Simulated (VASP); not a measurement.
# Si (Pnna) in VASP: further runs

The runs below take Si through single point, with PBE.

Program: VASP 6.6.1. These are calculated values, not measurements. Logs are shortened: lines on timing, memory, paths and dates and some standing lists are left out, and cuts for length are marked.

### 1 The cell of the first run

It takes space group Pnna (No. 52, orthorhombic). The conventional cell has a = 6.671 Å, b = 6.365 Å, c = 3.851 Å, α = 90.00°, β = 90.00°, γ = 90.00°. Si (site symmetry 1) has 4 Si at 2.05 to 2.70 Å within 2.7 Å.

### 2 Single point, PBE (atoms displaced along a vibrational mode)

Input file INCAR:

```
SYSTEM = Si
  ALGO = Normal
  EDIFF = 1E-6
  ENCUT = 500
  GGA = PE
  GGA_COMPAT = .FALSE.
  ISIF = 2
  ISMEAR = 0
  LASPH = .TRUE.
  LCHARG = .TRUE.
  LELF = .TRUE.
  LREAL = .FALSE.
  LVHAR = .TRUE.
  LWAVE = .FALSE.
  NBANDS = 26
  NELM = 120
  PREC = Accurate
  SIGMA = 0.05
```

Input file KPOINTS:

```
k-points
0
G
  10 6 6
  0 0 0
```

Input file POSCAR:

```
Si
1.0
   -3.8512806395      0.0000000000      0.0000000000
    0.0000000000      0.0000000000     -6.3650227019
    0.0000000000     -6.6706137419      0.0000000000
Si
8
Direct
    0.4480692220      0.9370690601      0.1666666667
    0.0519307780      0.9370690601      0.6666666667
   -0.0519307780      0.4370690601      0.3333333333
    0.5519307780      0.4370690601      0.8333333333
    0.5519307780      0.5629309399      0.1666666667
   -0.0519307780      0.5629309399      0.6666666667
    0.0519307780      0.0629309399      0.3333333333
    0.4480692220      0.0629309399      0.8333333333
```

Potentials or basis: VASP PAW PBE potentials, release 64 (Si).

Started as:

```
> cat potpaw_PBE.64/Si/POTCAR > POTCAR
> mpirun -np 1 vasp_std > vasp.out
```

OUTCAR:

```text
SYSTEM = Si
   EDIFF = 1E-6
   ENCUT = 500
   GGA = PE
   ISIF = 2
   ISMEAR = 0
   LASPH = .TRUE.
   LREAL = .FALSE.
   NELM = 120
   PREC = Accurate

 ion  position               nearest neighbor table
   1  0.448  0.937  0.167-   7 2.05   8 2.36   5 2.41   7 2.70
   2  0.052  0.937  0.667-   8 2.05   7 2.36   6 2.41   8 2.70
   3  0.948  0.437  0.333-   5 2.05   6 2.36   7 2.41   5 2.70
   4  0.552  0.437  0.833-   6 2.05   5 2.36   8 2.41   6 2.70
   5  0.552  0.563  0.167-   3 2.05   4 2.36   1 2.41   3 2.70
   6  0.948  0.563  0.667-   4 2.05   3 2.36   2 2.41   4 2.70
   7  0.052  0.063  0.333-   1 2.05   2 2.36   3 2.41   1 2.70
   8  0.448  0.063  0.833-   2 2.05   1 2.36   4 2.41   2 2.70

  LATTYP: Found a simple orthorhombic cell.
 ALAT       =     3.8512806395
 B/A-ratio  =     1.6527029053
 C/A-ratio  =     1.7320508076

  Lattice vectors:

 A1 = (  -3.8512806395,   0.0000000000,   0.0000000000)
 A2 = (   0.0000000000,   0.0000000000,  -6.3650227019)
 A3 = (   0.0000000000,  -6.6706137419,   0.0000000000)

Analysis of symmetry for initial positions (statically):
=====================================================================
 Subroutine PRICEL returns:
 Original cell was already a primitive cell.

 Routine SETGRP: Setting up the symmetry group for a
 simple orthorhombic supercell.

 Subroutine GETGRP returns: Found  8 space group operations
 (whereof  2 operations were pure point group operations)
 out of a pool of  8 trial point group operations.

The static configuration has the point symmetry C_2 .
 The point group associated with its full space group is D_2h.

Analysis of symmetry for dynamics (positions and initial velocities):
=====================================================================
 Subroutine PRICEL returns:
 Original cell was already a primitive cell.

 Routine SETGRP: Setting up the symmetry group for a
 simple orthorhombic supercell.

 Subroutine GETGRP returns: Found  8 space group operations
 (whereof  2 operations were pure point group operations)
 out of a pool of  8 trial point group operations.

The dynamic configuration has the point symmetry C_2 .
 The point group associated with its full space group is D_2h.

 Subroutine INISYM returns: Found  8 space group operations
 (whereof  2 operations are pure point group operations),
 and found     1 'primitive' translations

----------------------------------------------------------------------------------------

                                     Primitive cell

[... 104 lines left out ...]
   EDIFFG = 0.1E-04   stopping-criterion for IOM
   NSW    =      0    number of steps for IOM
   IBRION =     -1    ionic relax: 0-MD 1-quasi-New 2-CG
   NFREE  =      0    steps in history (QN), initial steepest desc. (CG)
   ISIF   =      2    stress and relaxation
   ISYM   =      2    0-nonsym 1-usesym 2-fastsym
   POTIM  = 0.5000    time-step for ionic-motion
   TEBEG  =    0.0;   TEEND  =   0.0 temperature during run
   PSTRESS=    0.0 pullay stress
   NELECT =      32.0000    total number of electrons
   NUPDOWN=      -1.0000    fix difference up-down
   EMIN   =  10.00;   EMAX   =-10.00  energy-range for DOS
   EFERMI =   0.00;   METHOD = LEGACY
   ISMEAR =     0;   SIGMA  =   0.05  broadening in eV -4-tet -1-fermi 0-gaus
   EFERMI_NEDOS =   21; number of points for ismear=-14 and -15
   IALGO  =     38    algorithm
   IMIX   =      4    mixing-type and parameters
     AMIX     =   0.40;   BMIX     =  1.00
     AMIX_MAG =   1.60;   BMIX_MAG =  1.00
  volume/ion in A,a.u.               =      20.44       137.94
  Fermi-wavevector in a.u.,A,eV,Ry     =   0.950461  1.796112 12.291190  0.903377
  Thomas-Fermi vector in A             =   2.078840
   LORBIT       =      0    0 simple, 1 ext, 2 COOP (PROOUT), +10 PAW based schemes
   GGA     = PE    functional components
   LHFCALC =     F    Hartree Fock is set to
   AEXX    =    0.0000 exact exchange contribution
   IVDW    =     0    specifies the selected vdW correction
   LEPSILON=     F    determine dielectric tensor
   LRPA    =     F    only Hartree local field effects (RPA)
 non-spin polarized calculation
 Gauss-broadening in eV      SIGMA  =   0.05
  energy-cutoff  :      500.00
  volume of cell :      163.52
 maximum number of plane-waves:      4180
   NGX = 15   NGY = 23   NGZ = 25

 number of electron      31.9999999 magnetization

 Free energy of the ion-electron system (eV)
  ---------------------------------------------------
  ext. energy  EPLUGINS =         0.00000000
  ---------------------------------------------------
  free energy    TOTEN  =       -39.52184360 eV

  energy without entropy =      -39.52110261  energy(sigma->0) =      -39.52147310

 E-fermi :   5.9378     XC(G=0):  -9.3304

 val. band max:        5.8957886066   @ k =   0.0000   0.1667   0.1667
 cond. band min:       5.9498802581   @ k =   0.0000   0.1667   0.0000
 fundamental gap:      0.0540916516
 Fermi energy:         5.9377753911

 k-point     1 :       0.0000    0.0000    0.0000
  band No.  band energies     occupation
      1      -6.4089      2.00000
      2      -4.3516      2.00000
      3      -4.3279      2.00000
      4      -2.5123      2.00000
      5      -2.2741      2.00000
      6      -1.2677      2.00000
[... 685 lines left out ...]
     25      10.3144      0.00000
     26      10.3144      0.00000

 [... further k-points ...]
[... 5 lines left out ...]
  --------------------------------------------------------------------------------------
  -------------------------------------------------------------------------------------
  Total       11.2448228      8.1419713      1.1663131      0.0000000      0.0000000      0.0000000
  in kB      110.1773391     79.7754442     11.4275943      0.0000000      0.0000000      0.0000000
  external PRESSURE =      67.1267925 kB  Pullay stress =       0.0000000 kB

 VOLUME and BASIS-vectors are now :
 -----------------------------------------------------------------------------
  energy-cutoff  :      500.00
  volume of cell :      163.52
      direct lattice vectors                 reciprocal lattice vectors
    -3.851280640  0.000000000  0.000000000    -0.259653890  0.000000000  0.000000000
     0.000000000  0.000000000 -6.365022702     0.000000000  0.000000000 -0.157108631
     0.000000000 -6.670613742  0.000000000     0.000000000 -0.149911243  0.000000000

 POSITION                                       TOTAL-FORCE (eV/Angst)
 -----------------------------------------------------------------------------------
     -1.72564     -1.11177     -5.96447        -4.816379      1.999620      1.559923
     -0.20000     -4.44708     -5.96447         4.816379      1.999620      1.559923
     -3.65128     -2.22354     -2.78195        -4.816379     -1.999620      1.559923
     -2.12564     -5.55884     -2.78195         4.816379     -1.999620      1.559923
     -2.12564     -1.11177     -3.58307         4.816379      1.999620     -1.559923
     -3.65128     -4.44708     -3.58307        -4.816379      1.999620     -1.559923
     -0.20000     -2.22354     -0.40056         4.816379     -1.999620     -1.559923
     -1.72564     -5.55884     -0.40056        -4.816379     -1.999620     -1.559923
 -----------------------------------------------------------------------------------
    total drift:                                0.000000     -0.000000      0.000000

  FREE ENERGIE OF THE ION-ELECTRON SYSTEM (eV)
  ---------------------------------------------------
  free  energy   TOTEN  =       -39.5218436041 eV

  energy  without entropy=      -39.5211026055  energy(sigma->0) =      -39.52147310
```

It took 6.6 min on 1 thread of Intel Xeon 8259CL, shared host; peak memory 0.41 GiB.

Results:

```yaml
Free_energy: -39.5218 eV
Pressure: 6.7 GPa
Largest_force: 5.443 eV/Å
Band_gap_on_the_k_mesh: zero (bands 16 and 17 overlap by 0.20 eV)
```

Forces on the atoms (eV/Å):
```
Si  -4.816  2.000  1.560
Si   4.816  2.000  1.560
Si  -4.816 -2.000  1.560
Si   4.816 -2.000  1.560
Si   4.816  2.000 -1.560
Si  -4.816  2.000 -1.560
Si   4.816 -2.000 -1.560
Si  -4.816 -2.000 -1.560
```

Caveat: the cell differs from its parent crystal (atoms displaced along a vibrational mode); the stress differs along the axes, from 1 to 11 GPa; semilocal functionals underestimate gaps, so a narrow gap can read as zero; forces of over 1 eV/Å act on the atoms, so gaps and moduli don't describe the material at rest.

### 3 Single point, PBE (atoms displaced along a vibrational mode)

Input file INCAR:

```
ALGO = Normal ; EDIFF = 1E-6
ENCUT = 500 ; GGA = PE
GGA_COMPAT = False ; ISIF = 2
ISMEAR = 0 ; LASPH = True
LCHARG = True ; LELF = True
LREAL = False ; LVHAR = True
LWAVE = False ; NBANDS = 26
NELM = 120 ; PREC = Accurate
SIGMA = 0.05
```

Input file KPOINTS:

```
k-points
0
Gamma
  10 6 6
```

Input file POSCAR:

```
Si
1.0
   -3.8512806395      0.0000000000      0.0000000000
    0.0000000000      0.0000000000     -6.3650227019
    0.0000000000     -6.6706137419      0.0000000000
Si
8
Direct
    0.5454394308      0.9370690601      0.1666666667
   -0.0454394308      0.9370690601      0.6666666667
    0.0454394308      0.4370690601      0.3333333333
    0.4545605692      0.4370690601      0.8333333333
    0.4545605692      0.5629309399      0.1666666667
    0.0454394308      0.5629309399      0.6666666667
   -0.0454394308      0.0629309399      0.3333333333
    0.5454394308      0.0629309399      0.8333333333
```

Potentials or basis: VASP PAW PBE potentials, release 64 (Si).

Started as:

```
> cat potpaw_PBE.64/Si/POTCAR > POTCAR
> mpirun -np 1 vasp_std > vasp.out
```

OUTCAR:

```text
EDIFF = 1E-6
   ENCUT = 500
   GGA = PE
   ISIF = 2
   ISMEAR = 0
   LASPH = True
   LREAL = False
   NELM = 120
   PREC = Accurate

 ion  position               nearest neighbor table
   1  0.545  0.937  0.167-   7 2.09   8 2.36   5 2.41   7 2.66
   2  0.955  0.937  0.667-   8 2.09   7 2.36   6 2.41   8 2.66
   3  0.045  0.437  0.333-   5 2.09   6 2.36   7 2.41   5 2.66
   4  0.455  0.437  0.833-   6 2.09   5 2.36   8 2.41   6 2.66
   5  0.455  0.563  0.167-   3 2.09   4 2.36   1 2.41   3 2.66
   6  0.045  0.563  0.667-   4 2.09   3 2.36   2 2.41   4 2.66
   7  0.955  0.063  0.333-   1 2.09   2 2.36   3 2.41   1 2.66
   8  0.545  0.063  0.833-   2 2.09   1 2.36   4 2.41   2 2.66

  LATTYP: Found a simple orthorhombic cell.
 ALAT       =     3.8512806395
 B/A-ratio  =     1.6527029053
 C/A-ratio  =     1.7320508076

  Lattice vectors:

 A1 = (  -3.8512806395,   0.0000000000,   0.0000000000)
 A2 = (   0.0000000000,   0.0000000000,  -6.3650227019)
 A3 = (   0.0000000000,  -6.6706137419,   0.0000000000)

Analysis of symmetry for initial positions (statically):
[... 185 lines left out ...]
  energy without entropy =      -40.42074166  energy(sigma->0) =      -40.42110640

 E-fermi :   5.9389     XC(G=0):  -9.3311

 val. band max:        5.9282222901   @ k =   0.0000   0.0000   0.3333
 cond. band min:       5.9470230321   @ k =   0.0000   0.1667   0.1667
 fundamental gap:      0.0188007420
 Fermi energy:         5.9389398211

 k-point     1 :       0.0000    0.0000    0.0000
  band No.  band energies     occupation
      1      -6.3676      2.00000
      2      -4.2725      2.00000
      3      -4.2724      2.00000
      4      -2.5091      2.00000
      5      -2.1628      2.00000
      6      -1.2672      2.00000
[... 685 lines left out ...]
     25      10.3513      0.00000
     26      10.3514      0.00000

 [... further k-points ...]
[... 5 lines left out ...]
  --------------------------------------------------------------------------------------
  -------------------------------------------------------------------------------------
  Total        8.6251685      6.1695401      0.7989133      0.0000000      0.0000000     -0.0000000
  in kB       84.5098354     60.4494646      7.8277927      0.0000000      0.0000000     -0.0000000
  external PRESSURE =      50.9290309 kB  Pullay stress =       0.0000000 kB

 VOLUME and BASIS-vectors are now :
 -----------------------------------------------------------------------------
  energy-cutoff  :      500.00
  volume of cell :      163.52
      direct lattice vectors                 reciprocal lattice vectors
    -3.851280640  0.000000000  0.000000000    -0.259653890  0.000000000  0.000000000
     0.000000000  0.000000000 -6.365022702     0.000000000  0.000000000 -0.157108631
     0.000000000 -6.670613742  0.000000000     0.000000000 -0.149911243  0.000000000

 POSITION                                       TOTAL-FORCE (eV/Angst)
 -----------------------------------------------------------------------------------
     -2.10064     -1.11177     -5.96447         4.183739      1.506214      1.177361
     -3.67628     -4.44708     -5.96447        -4.183739      1.506214      1.177361
     -0.17500     -2.22354     -2.78195         4.183739     -1.506214      1.177361
     -1.75064     -5.55884     -2.78195        -4.183739     -1.506214      1.177361
     -1.75064     -1.11177     -3.58307        -4.183739      1.506214     -1.177361
     -0.17500     -4.44708     -3.58307         4.183739      1.506214     -1.177361
     -3.67628     -2.22354     -0.40056        -4.183739     -1.506214     -1.177361
     -2.10064     -5.55884     -0.40056         4.183739     -1.506214     -1.177361
 -----------------------------------------------------------------------------------
    total drift:                                0.000000      0.000000      0.000000

  FREE ENERGIE OF THE ION-ELECTRON SYSTEM (eV)
  ---------------------------------------------------
  free  energy   TOTEN  =       -40.4214711437 eV

  energy  without entropy=      -40.4207416601  energy(sigma->0) =      -40.42110640
```

OSZICAR:

```text
N       E                     dE             d eps       ncg     rms          rms(c)
DAV:   1     0.685700500540E+02    0.68570E+02   -0.11862E+04  4992   0.984E+02
DAV:   2    -0.358839000910E+02   -0.10445E+03   -0.96379E+02  6270   0.147E+02
DAV:   3    -0.412343571931E+02   -0.53505E+01   -0.52429E+01  6604   0.308E+01
DAV:   4    -0.413332947596E+02   -0.98938E-01   -0.98675E-01  6212   0.524E+00
DAV:   5    -0.413355924205E+02   -0.22977E-02   -0.22960E-02  6440   0.759E-01    0.102E+01
DAV:   6    -0.406745650736E+02    0.66103E+00   -0.41688E-01  5784   0.275E+00    0.613E+00
DAV:   7    -0.404200500525E+02    0.25452E+00   -0.86336E-01  5994   0.381E+00    0.599E-01
DAV:   8    -0.404197488225E+02    0.30123E-03   -0.94318E-02  5666   0.154E+00    0.472E-01
DAV:   9    -0.404222557772E+02   -0.25070E-02   -0.48248E-03  6138   0.369E-01    0.229E-01
DAV:  10    -0.404213473246E+02    0.90845E-03   -0.29387E-03  5676   0.260E-01    0.600E-02
DAV:  11    -0.404214694110E+02   -0.12209E-03   -0.69310E-04  6400   0.107E-01    0.621E-02
DAV:  12    -0.404214708118E+02   -0.14008E-05   -0.15749E-05  6032   0.217E-02    0.624E-02
DAV:  13    -0.404214711437E+02   -0.33190E-06   -0.29444E-07  3268   0.274E-03
   1 F= -.40421471E+02 E0= -.40421106E+02  d E =-.729484E-03
```

Wall time 6.3 min (1 thread of Intel Xeon 8259CL, shared host); peak memory 0.41 GiB.

What came out:

* Free energy: -40.4215 eV
* Pressure: 5.1 GPa
* Largest force: 4.600 eV/Å
* Band gap on the k mesh: zero (bands 16 and 17 overlap by 0.15 eV)

Forces in eV/Å, atoms in the order of the input:
```
Si   4.184  1.506  1.177
Si  -4.184  1.506  1.177
Si   4.184 -1.506  1.177
Si  -4.184 -1.506  1.177
Si  -4.184  1.506 -1.177
Si   4.184  1.506 -1.177
Si  -4.184 -1.506 -1.177
Si   4.184 -1.506 -1.177
```

Caveat: the cell differs from its parent crystal (atoms displaced along a vibrational mode); the stress differs along the axes, from 1 to 8 GPa; semilocal functionals underestimate gaps, so a narrow gap can read as zero; forces of over 1 eV/Å act on the atoms, so gaps and moduli don't describe the material at rest.

The gap in the log of VASP goes by the Fermi energy; the results here count the filled bands.